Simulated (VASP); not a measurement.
# TlAsF6 (R-3) in VASP: single point with PBEsol

Aim: the single point of TlAsF6 with PBEsol.

Everything below comes from runs of VASP 6.6.1. Logs are shortened: lines on timing, memory, paths and dates and some standing lists are left out, and cuts for length are marked.

### 1 The crystal as given

The structure is trigonal, space group R-3 (No. 148). The conventional cell has a = 7.441 Å, b = 7.441 Å, c = 7.448 Å, α = 90.00°, β = 90.00°, γ = 120.00°. Tl (site symmetry -3) has 12 F at 2.95 to 3.05 Å as nearest neighbours. As (site symmetry -3) has 6 F at 1.75 Å as nearest neighbours. Around F (site symmetry 1) lie 1 As at 1.75 Å.

The cell comes from a database or a generator and needn't be the stable form of this composition.

### 2 Single point, PBEsol

File INCAR:

```
SYSTEM = TlAsF6
PREC     = Accurate       ! precision mode
ENCUT    = 520            ! plane-wave cutoff, eV
EDIFF    = 1E-7           ! SCF threshold, eV
ISMEAR   = 0              ! smearing method
SIGMA    = 0.01           ! smearing width, eV
LREAL    = .False.        ! projectors in reciprocal space
LASPH    = .True.         ! aspherical terms in the spheres
NELM     = 60             ! most SCF steps
ALGO     = Normal         ! electronic algorithm
ISIF     = 2              ! what is computed and relaxed
LWAVE    = .False.        ! write WAVECAR
LCHARG   = .False.        ! write CHGCAR
GGA      = PS             ! functional
NBANDS   = 40             ! bands
LUSENCCL = .False.
```

File KPOINTS:

```
regular mesh
0
Gamma
  2 2 2
  0 0 0
```

File POSCAR:

```
TlAsF6
1.0
    3.7207238988      2.1481609445      2.4827232757
   -3.7207238988      2.1481609445      2.4827232757
    0.0000000000     -4.2963218891      2.4827232757
Tl As F
1 1 6
Direct
    0.0000000000      0.0000000000      0.0000000000
    0.5000000000      0.5000000000      0.5000000000
    0.6980481000      0.7894982300      0.4230381600
    0.7894982300      0.4230381600      0.6980481000
    0.2105017700      0.5769618400      0.3019519000
    0.4230381600      0.6980481000      0.7894982300
    0.5769618400      0.3019519000      0.2105017700
    0.3019519000      0.2105017700      0.5769618400
```

Potentials or basis: VASP PAW PBE potentials, release 64 (Tl_d, As, F).

The run is started by

```sh
$ cat potpaw_PBE.64/Tl_d/POTCAR potpaw_PBE.64/As/POTCAR potpaw_PBE.64/F/POTCAR > POTCAR
$ mpirun -np 1 vasp_std > vasp.out
```

OUTCAR:

```text
SYSTEM = TlAsF6
   PREC = Accurate
   ENCUT = 520
   EDIFF = 1E-7
   ISMEAR = 0
   LREAL = .False.
   LASPH = .True.
   NELM = 60
   ISIF = 2
   GGA = PS

 ion  position               nearest neighbor table
   1  0.000  0.000  0.000-   3 2.95   8 2.95   5 2.95   4 2.95   7 2.95   6 2.95
   2  0.500  0.500  0.500-   3 1.75   8 1.75   5 1.75   4 1.75   7 1.75   6 1.75
   3  0.698  0.789  0.423-   2 1.75   1 2.95
   4  0.789  0.423  0.698-   2 1.75   1 2.95
   5  0.211  0.577  0.302-   2 1.75   1 2.95
   6  0.423  0.698  0.789-   2 1.75   1 2.95
   7  0.577  0.302  0.211-   2 1.75   1 2.95
   8  0.302  0.211  0.577-   2 1.75   1 2.95

  LATTYP: Found a trigonal (rhomboedric) cell.
 ALAT       =     4.9620859161
 COS(alpha) =    -0.1244918810

  Lattice vectors:

 A1 = (   3.7207238988,   2.1481609445,   2.4827232757)
 A2 = (  -3.7207238988,   2.1481609445,   2.4827232757)
 A3 = (   0.0000000000,  -4.2963218891,   2.4827232757)

Analysis of symmetry for initial positions (statically):
=====================================================================
 Subroutine PRICEL returns:
 Original cell was already a primitive cell.

 Routine SETGRP: Setting up the symmetry group for a
 trigonal (rhombohedral) supercell.

 Subroutine GETGRP returns: Found  6 space group operations
 (whereof  6 operations were pure point group operations)
 out of a pool of 12 trial point group operations.

The static configuration has the point symmetry S_6 .

Analysis of symmetry for dynamics (positions and initial velocities):
=====================================================================
 Subroutine PRICEL returns:
 Original cell was already a primitive cell.

 Routine SETGRP: Setting up the symmetry group for a
 trigonal (rhombohedral) supercell.

 Subroutine GETGRP returns: Found  6 space group operations
 (whereof  6 operations were pure point group operations)
 out of a pool of 12 trial point group operations.

The dynamic configuration has the point symmetry S_6 .

 Subroutine INISYM returns: Found  6 space group operations
 (whereof  6 operations are pure point group operations),
 and found     1 'primitive' translations

----------------------------------------------------------------------------------------

                                     Primitive cell

  volume of cell :     119.0622

  direct lattice vectors                    reciprocal lattice vectors
     3.720723899  2.148160944  2.482723276     0.134382452  0.077585745  0.134261171
    -3.720723899  2.148160944  2.482723276    -0.134382452  0.077585745  0.134261171
     0.000000000 -4.296321889  2.482723276     0.000000000 -0.155171489  0.134261171

  length of vectors
     4.962085916  4.962085916  4.962085916     0.205193209  0.205193209  0.205193209

  position of ions in fractional coordinates (direct lattice)
     0.000000000  0.000000000  0.000000000
     0.500000000  0.500000000  0.500000000
     0.698048100  0.789498230  0.423038160
     0.789498230  0.423038160  0.698048100
     0.210501770  0.576961840  0.301951900
     0.423038160  0.698048100  0.789498230
     0.576961840  0.301951900  0.210501770
     0.301951900  0.210501770  0.576961840

  ion indices of the primitive-cell ions
   primitive index   ion index
                 1           1
                 2           2
                 3           3
                 4           4
                 5           5
                 6           6
                 7           7
                 8           8

----------------------------------------------------------------------------------------

 KPOINTS: regular mesh

Automatic generation of k-mesh.
 Grid dimensions read from file:
 generate k-points for:    2    2    2

 Generating k-lattice:

  Cartesian coordinates                     Fractional coordinates (reciprocal lattice)
     0.067191226  0.038792872  0.067130585     0.500000000 -0.000000000  0.000000000
    -0.067191226  0.038792872  0.067130585    -0.000000000  0.500000000  0.000000000
     0.000000000 -0.077585745  0.067130585     0.000000000  0.000000000  0.500000000

  Length of vectors
     0.102596605  0.102596605  0.102596605

  Shift w.r.t. Gamma in fractional coordinates (k-lattice)
     0.000000000  0.000000000  0.000000000

 Subroutine IBZKPT returns following result:
 ===========================================

 Found      4 irreducible k-points:

 Following reciprocal coordinates:
            Coordinates               Weight
  0.000000  0.000000  0.000000      1.000000
  0.500000  0.000000  0.000000      3.000000
  0.500000  0.500000  0.000000      3.000000
  0.500000  0.500000  0.500000      1.000000
   k-points           NKPTS =      4   k-points in BZ     NKDIM =      4   number of bands    NBANDS=     40
   number of dos      NEDOS =    301   number of ions     NIONS =      8
   total plane-waves  NPLWV =  64000
   dimension x,y,z NGX =    40 NGY =   40 NGZ =   40
   dimension x,y,z NGXF=    80 NGYF=   80 NGZF=   80
   ions per type =               1   1   6
   NGX,Y,Z   is equivalent  to a cutoff of  13.40, 13.40, 13.40 a.u.
   NGXF,Y,Z  is equivalent  to a cutoff of  26.80, 26.80, 26.80 a.u.
 SYSTEM =  TlAsF6
   PREC   = accura    normal or accurate (medium, high low for compatibility)
   ISTART =      0    job   : 0-new  1-cont  2-samecut
   ICHARG =      2    charge: 1-file 2-atom 10-const
   ISPIN  =      1    spin polarized calculation?
   LNONCOLLINEAR =      F non collinear calculations
   LSORBIT =      F    spin-orbit coupling
   LASPH  =      T    aspherical Exc in radial PAW
   ENCUT  =  520.0 eV  38.22 Ry    6.18 a.u.   9.23  9.23  9.23*2*pi/ulx,y,z
   NELM   =     60;   NELMIN=  2; NELMDL= -5     # of ELM steps
   EDIFF  = 0.1E-06   stopping-criterion for ELM
   LREAL  =      F    real-space projection
   EDIFFG = 0.1E-05   stopping-criterion for IOM
   NSW    =      0    number of steps for IOM
   IBRION =     -1    ionic relax: 0-MD 1-quasi-New 2-CG
   NFREE  =      0    steps in history (QN), initial steepest desc. (CG)
   ISIF   =      2    stress and relaxation
   ISYM   =      2    0-nonsym 1-usesym 2-fastsym
   POTIM  = 0.5000    time-step for ionic-motion
   TEBEG  =    0.0;   TEEND  =   0.0 temperature during run
   PSTRESS=    0.0 pullay stress
   NELECT =      60.0000    total number of electrons
   NUPDOWN=      -1.0000    fix difference up-down
   EMIN   =  10.00;   EMAX   =-10.00  energy-range for DOS
   EFERMI =   0.00;   METHOD = LEGACY
   ISMEAR =     0;   SIGMA  =   0.01  broadening in eV -4-tet -1-fermi 0-gaus
   EFERMI_NEDOS =   21; number of points for ismear=-14 and -15
   IALGO  =     38    algorithm
   IMIX   =      4    mixing-type and parameters
     AMIX     =   0.40;   BMIX     =  1.00
     AMIX_MAG =   1.60;   BMIX_MAG =  1.00
  volume/ion in A,a.u.               =      14.88       100.43
  Fermi-wavevector in a.u.,A,eV,Ry     =   1.302769  2.461876 23.091892  1.697206
  Thomas-Fermi vector in A             =   2.433815
   LORBIT       =      0    0 simple, 1 ext, 2 COOP (PROOUT), +10 PAW based schemes
   GGA     = PS    functional components
   LHFCALC =     F    Hartree Fock is set to
   AEXX    =    0.0000 exact exchange contribution
   IVDW    =     0    specifies the selected vdW correction
   LEPSILON=     F    determine dielectric tensor
   LRPA    =     F    only Hartree local field effects (RPA)
 non-spin polarized calculation
 Gauss-broadening in eV      SIGMA  =   0.01
  energy-cutoff  :      520.00
  volume of cell :      119.06
 maximum number of plane-waves:      3236
 NGX is ok and might be reduce to    40
   NGX = 19   NGY = 19   NGZ = 19

 number of electron      59.9999949 magnetization

 Free energy of the ion-electron system (eV)
  ---------------------------------------------------
  ext. energy  EPLUGINS =         0.00000000
  ---------------------------------------------------
  free energy    TOTEN  =       -36.45994662 eV

  energy without entropy =      -36.45994662  energy(sigma->0) =      -36.45994662

 E-fermi :  -0.8184     XC(G=0):  -9.3355

 val. band max:       -0.9322128983   @ k =   0.5000   0.5000   0.0000
 cond. band min:       3.8123484167   @ k =   0.5000   0.0000   0.0000
 fundamental gap:      4.7445613150
 Fermi energy:        -0.8184476135

 k-point     1 :       0.0000    0.0000    0.0000
  band No.  band energies     occupation
      1     -24.2115      2.00000
      2     -22.5489      2.00000
      3     -22.5144      2.00000
      4     -22.5144      2.00000
      5     -21.7719      2.00000
      6     -21.7719      2.00000
[... 32 lines left out ...]
     39      12.1287      0.00000
     40      12.1287      0.00000

 k-point     2 :       0.5000    0.0000    0.0000
  band No.  band energies     occupation
      1     -24.1582      2.00000
      2     -22.6266      2.00000
      3     -22.5319      2.00000
      4     -22.4897      2.00000
      5     -21.7917      2.00000
      6     -21.7618      2.00000
[... 32 lines left out ...]
     39      12.8142      0.00000
     40      13.0469      0.00000

 k-point     3 :       0.5000    0.5000    0.0000
  band No.  band energies     occupation
      1     -24.1127      2.00000
      2     -22.6183      2.00000
      3     -22.5842      2.00000
      4     -22.4802      2.00000
      5     -21.8203      2.00000
      6     -21.7681      2.00000
[... 32 lines left out ...]
     39      12.5199      0.00000
     40      13.6577      0.00000

 k-point     4 :       0.5000    0.5000    0.5000
  band No.  band energies     occupation
      1     -24.0716      2.00000
      2     -22.6245      2.00000
      3     -22.5349      2.00000
      4     -22.5349      2.00000
      5     -21.8204      2.00000
      6     -21.8204      2.00000
[... 32 lines left out ...]
     39      12.3426      0.00000
     40      14.0802      0.00000

------------------------ aborting loop because EDIFF is reached ----------------------------------------

  FORCE on cell =-STRESS in cart. coord.  units (eV):
  Direction    XX          YY          ZZ          XY          YZ          ZX
  --------------------------------------------------------------------------------------
  -------------------------------------------------------------------------------------
  Total        1.9595072      1.9595072      1.9660413      0.0000000     -0.0000000      0.0000000
  in kB       26.3683899     26.3683899     26.4563171      0.0000005     -0.0000000      0.0000000
  external PRESSURE =      26.3976989 kB  Pullay stress =       0.0000000 kB

 VOLUME and BASIS-vectors are now :
 -----------------------------------------------------------------------------
  energy-cutoff  :      520.00
  volume of cell :      119.06
      direct lattice vectors                 reciprocal lattice vectors
     3.720723899  2.148160944  2.482723276     0.134382452  0.077585745  0.134261171
    -3.720723899  2.148160944  2.482723276    -0.134382452  0.077585745  0.134261171
     0.000000000 -4.296321889  2.482723276     0.000000000 -0.155171489  0.134261171

 POSITION                                       TOTAL-FORCE (eV/Angst)
 -----------------------------------------------------------------------------------
      0.00000      0.00000      0.00000        -0.000000     -0.000000      0.000000
      0.00000     -0.00000      3.72408        -0.000000     -0.000000      0.000000
     -0.34026      1.37798      4.74345        -0.087424      0.360649      0.278058
      1.36350     -0.39432      4.74345         0.356043     -0.104613      0.278058
     -1.36350      0.39432      2.70472        -0.356043      0.104613     -0.278058
     -1.02324     -0.98366      4.74345        -0.268619     -0.256036      0.278058
      1.02324      0.98366      2.70472         0.268619      0.256036     -0.278058
      0.34026     -1.37798      2.70472         0.087424     -0.360649     -0.278058
 -----------------------------------------------------------------------------------
    total drift:                               -0.000000     -0.000000     -0.000000

  FREE ENERGIE OF THE ION-ELECTRON SYSTEM (eV)
  ---------------------------------------------------
  free  energy   TOTEN  =       -36.4599466165 eV

  energy  without entropy=      -36.4599466165  energy(sigma->0) =      -36.45994662
```

Wall time 22 s (1 × NVIDIA H100 80GB with 1 thread of AMD EPYC 7R13 (Zen 3), shared host); peak memory 1.3 GiB.

What came out:

- Free energy: -36.4599 eV
- Pressure: 2.6 GPa
- Largest force: 0.464 eV/Å
- Band gap on the k mesh: 4.74 eV, indirect (least direct gap 4.77 eV)

Forces in eV/Å, atoms in the order of the input:
```
Tl   0.000  0.000  0.000
As   0.000  0.000  0.000
F   -0.087  0.361  0.278
F    0.356 -0.105  0.278
F   -0.356  0.105 -0.278
F   -0.269 -0.256  0.278
F    0.269  0.256 -0.278
F    0.087 -0.361 -0.278
```

Caveat: the k mesh is coarse (spacing up to 0.64 Å⁻¹), so the values aren't converged; the PAW data sets were made with another functional, which shifts forces and pressure a little; spin-orbit coupling is left out, which as a rule narrows the gap of such compounds by several tenths of an eV.
